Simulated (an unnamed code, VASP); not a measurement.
# Cross-check of NiS between VASP and the unnamed code, part 3 of 3

Aim: how closely do two programs agree when they are given the same cell, functional and k mesh? The cell is taken from a series of runs on this material, whose earlier steps may have relaxed, scaled, displaced or heated it; both programs get it as it stands.

VASP 6.6.1 and the unnamed code.

So far. Step 3 (VASP: single point, LDA, DFT+U, pair 1): The run ends at a pressure of -1.06 GPa, with forces up to 1.2e-4 eV/Å.

## Step 6: VASP: single point, LDA, DFT+U, pair 2

Level of this step: LDA, DFT+U (Ni d 12 eV), spin-polarised from an antiferromagnetic start; plane waves and PAW (Ni, S) (VASP).

The same cell, functional (in two slightly different forms), mesh and smearing now go to VASP, with its own data sets.

Contents of INCAR:

```
SYSTEM = NiS
PREC = Accurate
ENCUT = 520
EDIFF = 1E-06
NELM = 200
ISMEAR = -1
SIGMA = 0.05
LREAL = .FALSE.
ALGO = Normal
GGA = PW92
NBANDS = 44
ISPIN = 2
MAGMOM = 1.64 -1.64 -1.64 1.64 -0 0 -0 0
LDAU = .TRUE.
LDAUTYPE = 2
LDAUL = 2 -1
LDAUU = 12 0
LDAUJ = 0 0
LDAUPRINT = 1
LASPH = .TRUE.
LMAXMIX = 4
LORBIT = 11
LWAVE = .FALSE.
LCHARG = .FALSE.
ISIF = 2
GGA_COMPAT = .FALSE.
KPAR = 2
```

Contents of POSCAR:

```
NiS
1.0
   -3.4250000000      0.0000000000      0.0000000000
    0.0000000000      0.0000000000     -5.3400000000
    0.0000000000     -5.9322740160      0.0000000000
Ni S
4 4
Direct
    0.5000000000      0.0000000000      0.5000000000
    0.0000000000      0.0000000000      0.0000000000
    0.5000000000      0.5000000000      0.5000000000
    0.0000000000      0.5000000000      0.0000000000
    0.5000000000      0.7500000000      0.1666666660
    0.0000000000      0.7500000000      0.6666666660
    0.0000000000      0.2500000000      0.3333333340
    0.5000000000      0.2500000000      0.8333333340
```

Contents of KPOINTS:

```
Automatic mesh
0
Gamma
8 5 5
0 0 0
```

PAW data sets: Ni and S (LDA family, release 64).

Launch:

```sh
$ mpirun -np 2 vasp_std
```

Numbers of over 12 decimals in the logs are rounded to 6 here.

What it wrote:

```text
[banner, memory and clock lines left out]
running    2 mpi-ranks, on    1 nodes
[...]
[... a notice as in an earlier step ...]

 LDA part: xc-table for (Slater(with rela. corr.)+PW92), standard interpolation
 POSCAR, INCAR and KPOINTS ok, starting setup
[...]
entering main loop
       N       E                     dE             d eps       ncg     rms          rms(c)
DAV:   1     0.545633909988E+03    0.54563E+03   -0.28830E+04  7920   0.175E+03
DAV:   2     0.557210126437E+02   -0.48991E+03   -0.46475E+03  7920   0.394E+02
DAV:   3    -0.175691470743E+02   -0.73290E+02   -0.70004E+02  8508   0.168E+02
DAV:   4    -0.211485694344E+02   -0.35794E+01   -0.35155E+01  9616   0.367E+01
[...]
DAV:  45    -0.312498858417E+02   -0.26564E-05   -0.37848E-05  9960   0.430E-02    0.127E-02
DAV:  46    -0.312498846731E+02    0.11686E-05   -0.39573E-06  9108   0.471E-02    0.121E-02
DAV:  47    -0.312498849894E+02   -0.31634E-06   -0.42179E-06  7160   0.122E-02
   1 F= -.31249885E+02 E0= -.31249885E+02  d E =-.662901E-10  mag=    -0.0000
```

From OUTCAR (step 6):

```text
  Total       -1.8928634     -1.8139683      0.5700771      0.0000000      0.0000000      0.0000000
  in kB      -27.9516092    -26.7865786      8.4182369      0.0000000      0.0000000      0.0000000
  external PRESSURE =     -15.4399836 kB  Pullay stress =       0.0000000 kB

 POSITION                                       TOTAL-FORCE (eV/Angst)
 -----------------------------------------------------------------------------------
     -1.71250     -2.96614      0.00000        -0.000000      0.000000     -0.000000
      0.00000      0.00000      0.00000        -0.000000      0.000000      0.000000
     -1.71250     -2.96614     -2.67000        -0.000000      0.000000      0.000000
      0.00000      0.00000     -2.67000        -0.000000      0.000000      0.000000
     -1.71250     -0.98871     -4.00500         0.000000      0.033352      0.000000
      0.00000     -3.95485     -4.00500         0.000000      0.033352     -0.000000
      0.00000     -1.97742     -1.33500         0.000000     -0.033352     -0.000000
     -1.71250     -4.94356     -1.33500         0.000000     -0.033352     -0.000000
 -----------------------------------------------------------------------------------
    total drift:                               -0.000000     -0.000000      0.000000

  FREE ENERGIE OF THE ION-ELECTRON SYSTEM (eV)
  ---------------------------------------------------
  free  energy   TOTEN  =       -31.2498849894 eV

  energy  without entropy=      -31.2498849894  energy(sigma->0) =      -31.24988499

 magnetization (x)
# of ion       s       p       d       tot
------------------------------------------
    1        0.010   0.010   1.838   1.857
    2       -0.010  -0.010  -1.838  -1.857
    3       -0.010  -0.010  -1.838  -1.857
    4        0.010   0.010   1.838   1.857
    5        0.000   0.000   0.000   0.000
    6        0.000   0.000   0.000   0.000
    7        0.000   0.000   0.000   0.000
    8        0.000   0.000   0.000   0.000
--------------------------------------------------
tot          0.000   0.000   0.000   0.000

[... 1 part as in an earlier step ...]

[... 2 further parts left out ...]
[key lines of the parts left out:]
E-fermi :   8.9933
```

The run ends at a pressure of -1.54 GPa, with forces up to 0.033 eV/Å.

## Step 7: Side by side

What differs besides the data sets and the points named for the pairs above, as far as they apply: the data sets hold 96 valence electrons in the unnamed code (on its default PAW (the set named soft_2) files) and 64 in VASP. Total energies have different zeros and are not compared.

The two programs side by side:

| quantity | unnamed code | VASP | difference |
| --- | --- | --- | --- |
| gap on the k mesh (eV) | 1.863 | 2.324 | -0.461 |
| moment on Ni1 (μB) | 1.64 | 1.86 | -0.22 |
| moment on Ni2 (μB) | -1.64 | -1.86 | +0.22 |
| moment on Ni3 (μB) | -1.64 | -1.86 | +0.22 |
| moment on Ni4 (μB) | 1.64 | 1.86 | -0.22 |

A gap on the mesh is an upper bound, since the band edges may lie between its points.

## Step 8: Further runs

Further runs change the set-up of one program: the unnamed code's method, potentials or start, or VASP's data sets, cutoff or form of LDA. The table gives the unnamed code less VASP for each quantity, since a change that brings one quantity closer may part another. Site moments also change with the sphere that a data set brings.

| run | gap on the k mesh (eV) | moment on Ni1 (μB) | moment on Ni2 (μB) | moment on Ni3 (μB) | moment on Ni4 (μB) |
| --- | --- | --- | --- | --- | --- |
| as above | -0.46 | -0.22 | 0.22 | 0.22 | -0.22 |
| VASP with the data sets Ni_sv_GW and S and a cutoff of 510 eV | -0.59 | -0.11 | 0.11 | 0.11 | -0.11 |

## Step 9: unnamed code: single point, LDA, DFT+U, pair 3

A single point takes one fixed geometry, so differences don't come from the geometry; what else differs is listed under the comparison.

The cell is taken from a series of runs on this material, whose earlier steps may have relaxed, scaled, displaced or heated it; both programs get it as it stands.

Contents of input.yaml:

```yaml
crystal:
  lattice:
    - [-3.425, 0.0, 0.0]
    - [0.0, 0.0, -5.34]
    - [0.0, -5.932274016, 0.0]
  atoms:
    - { symbol: Ni, position: [0.5, 0.0, 0.5], spin: 2.0 }
    - { symbol: Ni, position: [0.0, 0.0, 0.0], spin: 2.0 }
    - { symbol: Ni, position: [0.5, 0.5, 0.5], spin: 2.0 }
    - { symbol: Ni, position: [0.0, 0.5, 0.0], spin: -2.0 }
    - { symbol: S, position: [0.500000001, 0.75, 0.166666666] }
    - { symbol: S, position: [0.0, 0.75, 0.666666666] }
    - { symbol: S, position: [0.0, 0.25, 0.333333334] }
    - { symbol: S, position: [0.499999999, 0.25, 0.833333334] }
magnetization:
  spin_polarized: true
kpoints:
  mp_grid: { grid: [8, 5, 5] }
hamiltonian:
  xc: lda
  hubbard:
    sites:
      - { species: Ni, l: d, u_eff: 12.0 }
      - { site: 0, l: d, u_eff: 12.0, starting_ns: [{ spin: up, occupation_matrix: ni1_major }, { spin: down, occupation_matrix: ni1_minor }] }
      - { site: 1, l: d, u_eff: 12.0, starting_ns: [{ spin: up, occupation_matrix: ni1_major }, { spin: down, occupation_matrix: ni1_minor }] }
      - { site: 2, l: d, u_eff: 12.0, starting_ns: [{ spin: up, occupation_matrix: ni2_major }, { spin: down, occupation_matrix: ni2_minor }] }
      - { site: 3, l: d, u_eff: 12.0, starting_ns: [{ spin: up, occupation_matrix: ni2_minor }, { spin: down, occupation_matrix: ni2_major }] }
    projectors: ortho-atomic
    occupation_matrices:
      ni1_major:
        matrix:
          - [0.997, 0.0, 0.0, 0.0, 0.0]
          - [0.0, 0.997, 0.0, 0.0, 0.0]
          - [0.0, 0.0, 0.997, 0.0, 0.0]
          - [0.0, 0.0, 0.0, 0.997, 0.0]
          - [0.0, 0.0, 0.0, 0.0, 0.997]
      ni1_minor:
        matrix:
          - [0.994, 0.0, 0.0, 0.0, 0.0]
          - [0.0, 0.452, 0.0, 0.0, -0.389]
          - [0.0, 0.0, 0.452, -0.389, 0.0]
          - [0.0, 0.0, -0.389, 0.715, 0.0]
          - [0.0, -0.389, 0.0, 0.0, 0.715]
      ni2_major:
        matrix:
          - [0.997, 0.0, 0.0, 0.0, 0.0]
          - [0.0, 0.997, 0.0, 0.0, 0.0]
          - [0.0, 0.0, 0.997, 0.0, 0.0]
          - [0.0, 0.0, 0.0, 0.997, 0.0]
          - [0.0, 0.0, 0.0, 0.0, 0.997]
      ni2_minor:
        matrix:
          - [0.994, 0.0, 0.0, 0.0, 0.0]
          - [0.0, 0.452, 0.0, 0.0, 0.389]
          - [0.0, 0.0, 0.452, 0.389, 0.0]
          - [0.0, 0.0, 0.389, 0.715, 0.0]
          - [0.0, 0.389, 0.0, 0.0, 0.715]
scf:
  occupations: { method: fermi_dirac, width: 0.05 }
output:
  eigenvalues: true
```

Launch:

```sh
$ dft run input.yaml --threads 4 --pin off --max-ram 8192MiB --backend cpu --events-out ev --progress --plain --runs-dir out
```

What it wrote:

```text
[...]
Crystal: 8 atoms, lattice volume = 108.498 Å³
Basis set: ecut = 420 eV, 2157 PW (Γ)
Bands: 63, of which v1, the nominal top of the filled ones, is band 48 counted from 1 (47 counted from 0)
Symmetry: 4 space group operations
[...]
k-points: 65 of 200
[...]
Starting moments: Σ|m| = 8 μB on 4 of 8 sites
[...]
k-point 1 ↑: bands = [... 44 lower, 10.9322, 10.9719, 11.5143, 11.7741, 12.4197, 12.8128, 14.9228, 15.2435, ... 11 higher]
  k-point 2 ↑: bands = [... 44 lower, 10.4769, 10.5548, 11.3372, 11.8409, 12.3720, 12.8430, 15.0546, 15.2294, ... 11 higher]
  k-point 64 ↓: bands = [... 44 lower, 11.2528, 11.3329, 14.3445, 14.6142, 14.8337, 15.2601, 15.5268, 15.5559, ... 11 higher]
Occupation matrices written to <dir>
[key lines of the parts left out:]
SCF converged after 22 iterations
Magnetization: 4.0000 μB (50.0000 up, 46.0000 down)
Free energy (F): -26558.934826 eV
Fermi energy:    13.462428 eV
```

Wall time 28 s (4 threads of Arm Neoverse V2, shared host); peak memory 0.98 GiB.

## Step 10: VASP: single point, LDA, DFT+U, pair 3

The same cell, functional (in two slightly different forms), mesh and smearing now go to VASP, with its own data sets.

Edit INCAR of step 6 so:

```diff
@@ -10,5 +10,5 @@
 GGA = PW92
-NBANDS = 44
+NBANDS = 47
 ISPIN = 2
-MAGMOM = 1.64 -1.64 -1.64 1.64 -0 0 -0 0
+MAGMOM = 1.64 1.65 1.71 -1.57 0.07 0.11 0.11 0.07
 LDAU = .TRUE.
```

POSCAR is that of step 6.

KPOINTS is that of step 6.

Launch:

```sh
$ mpirun -np 2 vasp_std
```

What it wrote:

```text
[... set-up lines as in an earlier step ...]
 entering main loop
       N       E                     dE             d eps       ncg     rms          rms(c)
DAV:   1     0.545545221319E+03    0.54555E+03   -0.28100E+04 12236   0.162E+03
DAV:   2     0.564065371912E+02   -0.48914E+03   -0.45969E+03 12220   0.377E+02
DAV:   3    -0.178004556127E+02   -0.74207E+02   -0.70978E+02 13393   0.158E+02
DAV:   4    -0.212581975756E+02   -0.34577E+01   -0.34210E+01 14708   0.349E+01
[...]
DAV:  27    -0.312394118017E+02   -0.34454E-04   -0.15527E-04 16995   0.109E-01    0.121E-02
DAV:  28    -0.312394223809E+02   -0.10579E-04   -0.26818E-05 15474   0.425E-02    0.116E-02
DAV:  29    -0.312394218868E+02    0.49415E-06   -0.31110E-06 11155   0.126E-02
   1 F= -.31239422E+02 E0= -.31239422E+02  d E =-.204467E-09  mag=     4.0000
```

From OUTCAR (step 10):

```text
  Total       -1.8620125     -1.8257671      0.5607710      0.0000000     -0.0206903      0.0000000
  in kB      -27.4960385    -26.9608085      8.2808155      0.0000000     -0.3055310      0.0000000
  external PRESSURE =     -15.3920105 kB  Pullay stress =       0.0000000 kB

 POSITION                                       TOTAL-FORCE (eV/Angst)
 -----------------------------------------------------------------------------------
     -1.71250     -2.96614      0.00000         0.000000     -0.000000      0.000000
      0.00000      0.00000      0.00000         0.000000     -0.000000      0.000000
     -1.71250     -2.96614     -2.67000         0.000000     -0.000000      0.000000
      0.00000      0.00000     -2.67000         0.000000     -0.000000      0.000000
     -1.71250     -0.98871     -4.00500        -0.000000      0.028480      0.003199
      0.00000     -3.95485     -4.00500         0.000000     -0.023096     -0.017378
      0.00000     -1.97742     -1.33500         0.000000      0.023096      0.017378
     -1.71250     -4.94356     -1.33500         0.000000     -0.028480     -0.003199
 -----------------------------------------------------------------------------------
    total drift:                               -0.000000     -0.000000      0.000000

  FREE ENERGIE OF THE ION-ELECTRON SYSTEM (eV)
  ---------------------------------------------------
  free  energy   TOTEN  =       -31.2394218868 eV

  energy  without entropy=      -31.2394218866  energy(sigma->0) =      -31.23942189

 magnetization (x)
# of ion       s       p       d       tot
------------------------------------------
    1        0.007   0.009   1.840   1.856
    2        0.010   0.010   1.838   1.859
    3        0.013   0.018   1.870   1.901
    4       -0.004  -0.000  -1.806  -1.810
    5        0.004   0.036   0.000   0.040
    6        0.007   0.060   0.000   0.067
    7        0.007   0.060   0.000   0.067
    8        0.004   0.036   0.000   0.040
--------------------------------------------------
tot          0.049   0.228   3.743   4.020

[... 1 part as in an earlier step ...]

[... 2 further parts left out ...]
[key lines of the parts left out:]
E-fermi :   9.0151
```

The run ends at a pressure of -1.54 GPa, with forces up to 0.029 eV/Å.

## Step 11: Differences

What differs besides the data sets and the points named for the pairs above, as far as they apply: the data sets hold 96 valence electrons in the unnamed code (on its default PAW (the set named soft_2) files) and 64 in VASP. Total energies have different zeros and are not compared.

Compared:

| quantity | unnamed code | VASP | difference |
| --- | --- | --- | --- |
| total moment (μB) | 4.00 | 4.00 | 0.00 |
| moment on Ni3 (μB) | 1.71 | 1.90 | -0.19 |
| moment on Ni2 (μB) | 1.65 | 1.86 | -0.21 |
| moment on Ni1 (μB) | 1.65 | 1.86 | -0.21 |
| moment on Ni4 (μB) | -1.57 | -1.81 | +0.24 |
| moment on S6 (μB) | 0.11 | 0.07 | +0.04 |
| moment on S7 (μB) | 0.11 | 0.07 | +0.04 |
| moment on S5 (μB) | 0.07 | 0.04 | +0.03 |
| moment on S8 (μB) | 0.07 | 0.04 | +0.03 |

## Step 12: Outcome

```
difference in total moment (single point, LDA, DFT+U, pair 1)      : -1.0e-4 μB
difference in gap on the k mesh (single point, LDA, DFT+U, pair 2) : -0.46 eV
difference in total moment (single point, LDA, DFT+U, pair 3)      : 0 μB
```

The difference in gap on the k mesh is -0.46 eV (single point, LDA, DFT+U, pair 2). The data sets hold unlike numbers of valence electrons (96 in the unnamed code and 64 in VASP), so part of the differences may come from the potentials. Single point, LDA, DFT+U, pair 2, VASP with the data sets Ni_sv_GW and S and a cutoff of 510 eV: the difference in gap on the k mesh goes from -0.46 to -0.59 eV; the difference in moment on Ni1 goes from -0.22 to -0.11 μB; the difference in moment on Ni2 goes from 0.22 to 0.11 μB; the difference in moment on Ni3 goes from 0.22 to 0.11 μB; the difference in moment on Ni4 goes from -0.22 to -0.11 μB. Pairs 1 and 2 hold one cell, so they aren't independent. 1 further pair of this series is not shown here. How closely two codes agree says nothing of how well the functional describes the real material.

[Lines on the potential files, build, host, timing and source positions are cut from VASP's logs without a mark.]

[Logs are printed without paths, hosts, clocks, repeated set-up lines and the standing remarks that a program may print on its own settings, such as how far it seeks lower states.]

[Hosts, paths, dates, database ids (printed as entryN), source tags and the programs' standing remarks are cut or masked in the printed files.]

[VASP runs that did not converge can be left out without a line of their own.]
